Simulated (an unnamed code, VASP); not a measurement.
# NiSe (Sederholmite) in two plane-wave programs, part 2 of 3

One calculation is typed for both programs; each brings its own data sets and cutoff. How far apart do they land?

VASP 6.6.1 and the unnamed code.

So far: Starting point; the unnamed code: relaxation of cell and atoms, PBEsol, DFT+U.

## Step 3: VASP: relaxation of cell and atoms, PBEsol, DFT+U

Level of this step: PBEsol, DFT+U (Ni d 6.2 eV), spin-polarised from an antiferromagnetic start; plane waves and PAW (Se, Ni) (VASP).

The same cell, functional, mesh and smearing now go to VASP, with its own data sets and cutoff.

Lines of VASP's logs that name or quote its potential files are left out.

Contents of INCAR:

```
SYSTEM = NiSe
PREC = Accurate
ENCUT = 450
EDIFF = 1E-06
NELM = 100
ISMEAR = 0
SIGMA = 0.05
LREAL = .FALSE.
ALGO = Normal
GGA = PS
NBANDS = 24
ISPIN = 2
MAGMOM = 0 0 1 -1
LDAU = .TRUE.
LDAUTYPE = 2
LDAUL = -1 2
LDAUU = 0 6.2
LDAUJ = 0 0
LDAUPRINT = 1
LASPH = .TRUE.
LMAXMIX = 4
LORBIT = 11
LWAVE = .FALSE.
LCHARG = .FALSE.
KPAR = 8
IBRION = 2
NSW = 50
ISIF = 3
EDIFFG = -0.006
```

Contents of POSCAR:

```
NiSe
1.0
    3.6975528527      0.0000000000      0.0000000000
   -1.8487764264      3.2021747023      0.0000000000
    0.0000000000      0.0000000000      5.4092351323
Se Ni
2 2
Direct
    0.6666666667      0.3333333333      0.7500000000
    0.3333333333      0.6666666667      0.2500000000
    0.0000000000      0.0000000000      0.5000000000
    0.0000000000      0.0000000000      0.0000000000
```

Contents of KPOINTS:

```
Automatic mesh
0
Gamma
12 12 6
0 0 0
```

Potentials, in the order of the species: Se and Ni (PBE family, release 64).

Command:

```console
mpirun -np 8 vasp_std
```

Numbers of over 12 decimals in the logs are rounded to 6 here.

The program printed:

```text
[banner, memory and clock lines left out]
running    8 mpi-ranks, on    1 nodes
 distrk:  each k-point on    1 cores,    8 groups
 distr:  one band on    1 cores,    1 groups

 POSCAR found type information on POSCAR SeNi
 POSCAR found :  2 types and       4 ions
|                                                                             |
|           W    W    AA    RRRRR   N    N  II  N    N   GGGG   !!!           |
|           W    W   A  A   R    R  NN   N  II  NN   N  G    G  !!!           |
|           W    W  A    A  R    R  N N  N  II  N N  N  G       !!!           |
|           W WW W  AAAAAA  RRRRR   N  N N  II  N  N N  G  GGG   !            |
|           WW  WW  A    A  R   R   N   NN  II  N   NN  G    G                |
|           W    W  A    A  R    R  N    N  II  N    N   GGGG   !!!           |
|                                                                             |
|     For optimal performance we recommend to set                             |
|       NCORE = 2 up to number-of-cores-per-socket                            |
|     NCORE specifies how many cores store one orbital (NPAR=cpu/NCORE).      |
|     This setting can greatly improve the performance of VASP for DFT.       |
|     The default, NCORE=1 might be grossly inefficient on modern             |
|     multi-core architectures or massively parallel machines. Do your        |
|     Unfortunately you need to use the default for GW and RPA                |
|     calculations (for HF NCORE is supported but not extensively tested      |
|     yet).                                                                   |
|                                                                             |

|                                                                             |
|               ----> ADVICE to this user running VASP <----                  |
|                                                                             |
|     You enforced a specific xc type in the INCAR file but a different       |
|     [... a line on the potential file left out ...]
|     I HOPE YOU KNOW WHAT YOU ARE DOING!                                     |
|                                                                             |

 LDA part: xc-table for (Slater+PW92), standard interpolation
 POSCAR, INCAR and KPOINTS ok, starting setup
 FFT: planning ... GRIDC
 FFT: planning ... GRID_SOFT
 FFT: planning ... GRID
 WAVECAR not read
 entering main loop
       N       E                     dE             d eps       ncg     rms          rms(c)
DAV:   1     0.195095814208E+03    0.19510E+03   -0.12938E+04  7368   0.132E+03
DAV:   2     0.152236381117E+01   -0.19357E+03   -0.18221E+03  7752   0.283E+02
DAV:   3    -0.135302372295E+02   -0.15053E+02   -0.14637E+02  9104   0.957E+01
DAV:   4    -0.138068312230E+02   -0.27659E+00   -0.27613E+00  8184   0.129E+01
DAV:   5    -0.138126314014E+02   -0.58002E-02   -0.57997E-02 10208   0.179E+00    0.114E+01
DAV:   6    -0.145059262474E+02   -0.69329E+00   -0.52616E+00  8136   0.544E+01    0.801E+00
DAV:   7    -0.145226182768E+02   -0.16692E-01   -0.16777E+00  8608   0.306E+01    0.659E+00
DAV:   8    -0.150366848847E+02   -0.51407E+00   -0.55876E-01 11696   0.233E+01    0.543E+00
DAV:   9    -0.150571351597E+02   -0.20450E-01   -0.42210E-01 10336   0.128E+01    0.345E+00
DAV:  10    -0.150925160822E+02   -0.35381E-01   -0.37149E-01 11504   0.103E+01    0.113E+00
DAV:  11    -0.151137670643E+02   -0.21251E-01   -0.12483E-01  8240   0.285E+00    0.474E-01
DAV:  12    -0.151142656700E+02   -0.49861E-03   -0.44271E-03  8952   0.596E-01    0.267E-01
DAV:  13    -0.151147599128E+02   -0.49424E-03   -0.13088E-03  9136   0.525E-01    0.155E-01
DAV:  14    -0.151149748033E+02   -0.21489E-03   -0.54047E-04 12728   0.442E-01    0.625E-02
DAV:  15    -0.151149964695E+02   -0.21666E-04   -0.27082E-04 11000   0.195E-01    0.169E-02
DAV:  16    -0.151150074250E+02   -0.10956E-04   -0.47736E-05 12184   0.120E-01    0.715E-03
DAV:  17    -0.151150087213E+02   -0.12963E-05   -0.16358E-05  9784   0.433E-02    0.608E-03
DAV:  18    -0.151150093275E+02   -0.60619E-06   -0.15172E-06  5112   0.211E-02
   1 F= -.15115009E+02 E0= -.15115007E+02  d E =-.151150E+02  mag=     0.0000
[...]
2 F= -.15127277E+02 E0= -.15127277E+02  d E =-.122681E-01  mag=    -0.0000
[...]
3 F= -.15128403E+02 E0= -.15128403E+02  d E =-.133934E-01  mag=    -0.0000
[...]
4 F= -.15133473E+02 E0= -.15133473E+02  d E =-.507028E-02  mag=     0.0000
 trial-energy change:   -0.005070  1 .order   -0.005021   -0.007806   -0.002236
 step:   1.4853(harm=  1.5149)  dis= 0.00000  next Energy=   -15.133894 (dE=-0.549E-02)
 bond charge predicted
       N       E                     dE             d eps       ncg     rms          rms(c)
DAV:   1    -0.151389308871E+02   -0.54583E-02   -0.13113E-01  8600   0.414E+00    0.606E-01
DAV:   2    -0.151355597325E+02    0.33712E-02   -0.31806E-02  7896   0.423E+00    0.565E-01
DAV:   3    -0.151344277774E+02    0.11320E-02   -0.49496E-03  8320   0.204E+00    0.208E-01
DAV:   4    -0.151340599130E+02    0.36786E-03   -0.15098E-03 10360   0.698E-01    0.133E-01
DAV:   5    -0.151339586409E+02    0.10127E-03   -0.62698E-04  8720   0.304E-01    0.664E-02
DAV:   6    -0.151339164496E+02    0.42191E-04   -0.10271E-04  8536   0.240E-01    0.253E-02
DAV:   7    -0.151339232938E+02   -0.68442E-05   -0.56804E-05  9976   0.734E-02    0.109E-02
DAV:   8    -0.151339253251E+02   -0.20313E-05   -0.26957E-06  6960   0.211E-02    0.103E-02
DAV:   9    -0.151339266149E+02   -0.12899E-05   -0.19641E-06  5992   0.284E-02    0.400E-03
DAV:  10    -0.151339276582E+02   -0.10433E-05   -0.21689E-06  5048   0.189E-02    0.281E-03
DAV:  11    -0.151339277308E+02   -0.72591E-07   -0.72464E-07  4400   0.793E-03
   5 F= -.15133928E+02 E0= -.15133928E+02  d E =-.552499E-02  mag=    -0.0000
 curvature:  -1.05 expect dE=-0.355E-05 dE for cont linesearch -0.251E-05
 trial: gam=-0.00878 g(F)=  0.187E-48 g(S)=  0.339E-05 ort = 0.155E-03 (trialstep = 0.116E+01)
 search vector abs. value=  0.144E-05
 reached required accuracy - stopping structural energy minimisation
```

OUTCAR, selected parts (step 3):

```text
ion  position               nearest neighbor table
   1  0.667  0.333  0.750-   3 2.53   4 2.53   3 2.53   4 2.53   3 2.53   4 2.53
   2  0.333  0.667  0.250-   3 2.53   4 2.53   3 2.53   4 2.53   3 2.53   4 2.53
   3  0.000  0.000  0.500-   1 2.53   2 2.53   1 2.53   2 2.53   1 2.53   2 2.53   4 2.70   4 2.70

  LATTYP: Found a hexagonal cell.
 ALAT       =     3.6975528527
 C/A-ratio  =     1.4629230055

 Subroutine GETGRP returns: Found 24 space group operations
 (whereof 12 operations were pure point group operations)

The static configuration has the point symmetry D_3d.
 The point group associated with its full space group is D_6h.

 Found     76 irreducible k-points:

   k-points           NKPTS =     76   k-points in BZ     NKDIM =     76   number of bands    NBANDS=     24

   dimension x,y,z NGX =    28 NGY =   28 NGZ =   40
   dimension x,y,z NGXF=    56 NGYF=   56 NGZF=   80

   ENCUT  =  450.0 eV  33.07 Ry    5.75 a.u.   6.40  6.40  9.36*2*pi/ulx,y,z

   NELECT =      32.0000    total number of electrons

 k-points in reciprocal lattice and weights: Automatic mesh
   0.00000000  0.00000000  0.00000000       0.001
   0.08333333  0.00000000  0.00000000       0.007
   0.16666667  0.00000000  0.00000000       0.007
   0.25000000  0.00000000  0.00000000       0.007
   0.33333333  0.00000000  0.00000000       0.007
   0.41666667 -0.00000000  0.00000000       0.007
   0.50000000  0.00000000  0.00000000       0.003
   0.08333333  0.08333333  0.00000000       0.007
   0.16666667  0.08333333  0.00000000       0.014
[...]
0.33333333  0.25000000  0.50000000       0.014
   0.33333333  0.33333333  0.50000000       0.002

atom =   3  type =  2  l = 2

 onsite density matrix

spin component  1

[...]
0.9754 -0.0000  0.0000 -0.0150  0.0000
 -0.0000  0.9839 -0.0000 -0.0000 -0.0150
  0.0000 -0.0000  0.9680 -0.0000  0.0000
 -0.0150 -0.0000 -0.0000  0.9839  0.0000
  0.0000 -0.0150  0.0000  0.0000  0.9754

 occupancies and eigenvectors

  o =  0.3188  v =  0.4943 -0.4226 -0.0000 -0.6983  0.2991  0.0000  0.0000  0.0000  0.0000  0.0000      0.0000  0.0000  0.0000  0.0000  0.0000  0.0000  0.0000  0.0000  0.0000  0.0000
  o =  0.3188  v =  0.2991  0.6983 -0.0000 -0.4226 -0.4943  0.0000  0.0000  0.0000  0.0000  0.0000      0.0000  0.0000  0.0000  0.0000  0.0000  0.0000  0.0000  0.0000  0.0000  0.0000
  o =  0.9605  v =  0.0000  0.0000 -1.0000  0.0000  0.0000  0.0000  0.0000  0.0000  0.0000  0.0000      0.0000  0.0000  0.0000  0.0000  0.0000  0.0000  0.0000  0.0000  0.0000  0.0000
  o =  0.9611  v =  0.6983  0.2991  0.0000  0.4943  0.4226  0.0000  0.0000  0.0000  0.0000  0.0000      0.0000  0.0000  0.0000  0.0000  0.0000  0.0000  0.0000  0.0000  0.0000  0.0000
  o =  0.9611  v = -0.4226  0.4943 -0.0000 -0.2991  0.6983  0.0000  0.0000  0.0000  0.0000  0.0000      0.0000  0.0000  0.0000  0.0000  0.0000  0.0000  0.0000  0.0000  0.0000  0.0000
  o =  0.9641  v =  0.0000  0.0000  0.0000  0.0000  0.0000 -0.6822 -0.3125  0.0000 -0.5163 -0.4128      0.0000  0.0000  0.0000  0.0000  0.0000  0.0000  0.0000  0.0000  0.0000  0.0000
  o =  0.9641  v =  0.0000  0.0000  0.0000  0.0000  0.0000 -0.4128  0.5163  0.0000 -0.3125  0.6822      0.0000  0.0000  0.0000  0.0000  0.0000  0.0000  0.0000  0.0000  0.0000  0.0000
  o =  0.9680  v =  0.0000  0.0000  0.0000  0.0000  0.0000  0.0000  0.0000  1.0000  0.0000  0.0000      0.0000  0.0000  0.0000  0.0000  0.0000  0.0000  0.0000  0.0000  0.0000  0.0000
  o =  0.9953  v =  0.0000  0.0000  0.0000  0.0000  0.0000 -0.5163  0.4128 -0.0000  0.6822 -0.3125      0.0000  0.0000  0.0000  0.0000  0.0000  0.0000  0.0000  0.0000  0.0000  0.0000
  o =  0.9953  v =  0.0000  0.0000  0.0000  0.0000  0.0000  0.3125  0.6822  0.0000 -0.4128 -0.5163      0.0000  0.0000  0.0000  0.0000  0.0000  0.0000  0.0000  0.0000  0.0000  0.0000

 average (electrostatic) potential at core
       1 -51.4670       2 -51.4670       3 -84.8587       4 -84.8587

 E-fermi :   7.1561

 spin component 1
 k-point     1 :       0.0000    0.0000    0.0000
  band No.  band energies     occupation
    ...
     12       4.8304      1.00000
     13       4.8304      1.00000
     14       6.0058      1.00000
     15       6.0058      1.00000
     16       6.9536      1.00000
     17       8.4566      0.00000
     18       8.4566      0.00000
     19      10.0026      0.00000
     20      10.1301      0.00000
     21      13.4479      0.00000
    ...

 k-point     2 :       0.0833    0.0000    0.0000
  band No.  band energies     occupation
    ...
     12       4.6117      1.00000
     13       4.7825      1.00000
     14       5.4137      1.00000
     15       5.8798      1.00000
     16       6.9227      1.00000
     17       8.1936      0.00000
     18       8.4872      0.00000
     19      10.5732      0.00000
     20      10.7734      0.00000
     21      13.1634      0.00000
    ...

 k-point     3 :       0.1667    0.0000    0.0000
  band No.  band energies     occupation
    ...
     12       4.0267      1.00000
     13       4.4010      1.00000
     14       4.6336      1.00000
     15       5.5900      1.00000
     16       6.6102      1.00000
     17       8.0869      0.00000
     18       8.5585      0.00000
     19      11.3798      0.00000
     20      11.6497      0.00000
     21      13.2759      0.00000
    ...

 k-point     4 :       0.2500    0.0000    0.0000
  band No.  band energies     occupation
    ...
     12       3.4175      1.00000
     13       3.6112      1.00000
     14       4.3720      1.00000
     15       5.3087      1.00000
     16       6.0907      1.00000
     17       8.1383      0.00000
     18       8.6376      0.00000
     19      11.1305      0.00000
     20      12.0141      0.00000
     21      12.2692      0.00000
    ...

 k-point     5 :       0.3333    0.0000    0.0000
  band No.  band energies     occupation
    ...
     12       2.8971      1.00000
     13       3.2770      1.00000
     14       4.0388      1.00000
     15       5.1311      1.00000
     16       5.5612      1.00000
     17       8.0006      0.00000
     18       8.7044      0.00000
     19      10.7563      0.00000
     20      11.6046      0.00000
     21      11.6681      0.00000
    ...

 k-point     6 :       0.4167   -0.0000    0.0000
  band No.  band energies     occupation
    ...
     12       2.6158      1.00000
     13       3.0716      1.00000
     14       3.7511      1.00000
     15       5.0442      1.00000
     16       5.1052      1.00000
     17       7.7514      0.00000
     18       8.7487      0.00000
     19      10.5347      0.00000
     20      11.2615      0.00000
     21      11.4434      0.00000
    ...

  Total       -0.0078734     -0.0078734      0.0125458      0.0000000      0.0000000      0.0000000
  in kB       -0.1983528     -0.1983528      0.3160627      0.0000000      0.0000000      0.0000000
  external PRESSURE =      -0.0268810 kB  Pullay stress =       0.0000000 kB

  energy-cutoff  :      450.00
  volume of cell :       63.60
      direct lattice vectors                 reciprocal lattice vectors
     3.640187985  0.000000000  0.000000000     0.274711088  0.158604520  0.000000000
    -1.820093992  3.152495269  0.000000000    -0.000000000  0.317209041  0.000000000
     0.000000000  0.000000000  5.541862591    -0.000000000 -0.000000000  0.180444748

 POSITION                                       TOTAL-FORCE (eV/Angst)
 -----------------------------------------------------------------------------------
      1.82009      1.05083      4.15640        -0.000000     -0.000000      0.000000
     -0.00000      2.10166      1.38547         0.000000      0.000000      0.000000
      0.00000      0.00000      2.77093         0.000000     -0.000000      0.000000
      0.00000      0.00000      0.00000        -0.000000     -0.000000      0.000000
 -----------------------------------------------------------------------------------
    total drift:                               -0.000000      0.000000     -0.000000

  FREE ENERGIE OF THE ION-ELECTRON SYSTEM (eV)
  ---------------------------------------------------
  free  energy   TOTEN  =       -15.1339277308 eV

  energy  without entropy=      -15.1339277308  energy(sigma->0) =      -15.13392773

 reached required accuracy - stopping structural energy minimisation

 total charge
# of ion       s       p       d       tot
------------------------------------------
    1        1.451   2.390   0.046   3.887
    2        1.451   2.390   0.046   3.887
    3        0.372   0.412   8.380   9.164
    4        0.372   0.412   8.380   9.164
--------------------------------------------------
tot          3.647   5.603  16.851  26.101

 magnetization (x)
# of ion       s       p       d       tot
------------------------------------------
    1        0.000   0.000   0.000   0.000
    2        0.000   0.000   0.000   0.000
    3       -0.005  -0.016   1.366   1.345
    4        0.005   0.016  -1.366  -1.345
--------------------------------------------------
tot          0.000   0.000  -0.000  -0.000

[... 1 further part left out ...]
```

The magnetic state follows from one typed start and may not be the lowest. The PAW data sets were made with PBE, which is usual practice but a small mismatch for other functionals. The run keeps the 24 symmetry operations of its start, so it cannot find a distortion of lower symmetry.

## Step 4: Side by side

Known differences besides the PAW data sets themselves: U acts on the PAW sphere in VASP and on atomic orbitals in the unnamed code, so only states and trends compare; both relaxations stop at a tolerance, which leaves soft axes loose, and VASP keeps its plane-wave basis; the data sets hold 68 valence electrons in the unnamed code (default PAW (the set named soft_2) files) and 32 in VASP; the cutoff is 420 eV in the unnamed code and 450 eV in VASP; the unnamed code makes its cores anew for this functional, VASP keeps those of its PBE data sets; the unnamed code adds a Pulay correction to the stress that steers its cell, VASP none; site moments are counted in spheres of each program's own size. Total energies have different zeros and are not compared.

Both answers:

```
                                         quantity  unnamed  VASP  difference
                                      volume (Å³)   65.14  63.60     +2.42 %
edge a after relaxation, in the typed setting (Å)   3.673  3.640     +0.91 %
edge c after relaxation, in the typed setting (Å)   5.575  5.542     +0.59 %
                               moment on Ni3 (μB)    1.29   1.34       -0.06
                               moment on Ni4 (μB)   -1.29  -1.34       +0.06
```

The walks stopped with 0.00 GPa left in the unnamed code and 0.00 GPa in VASP; each walk ends within a tolerance, so the volume difference is uncertain by about these residues over the bulk modulus, most in soft cells.

[end of part 2 of 3]

[Lines on the potential files, build, host, timing and source positions are cut from VASP's logs without a mark.]

[Logs are printed without paths, hosts, clocks, repeated set-up lines and the standing remarks that a program may print on its own settings, such as how far it seeks lower states.]

[Hosts, paths, dates, database ids (printed as entryN), source tags and the programs' standing remarks are cut or masked in the printed files.]
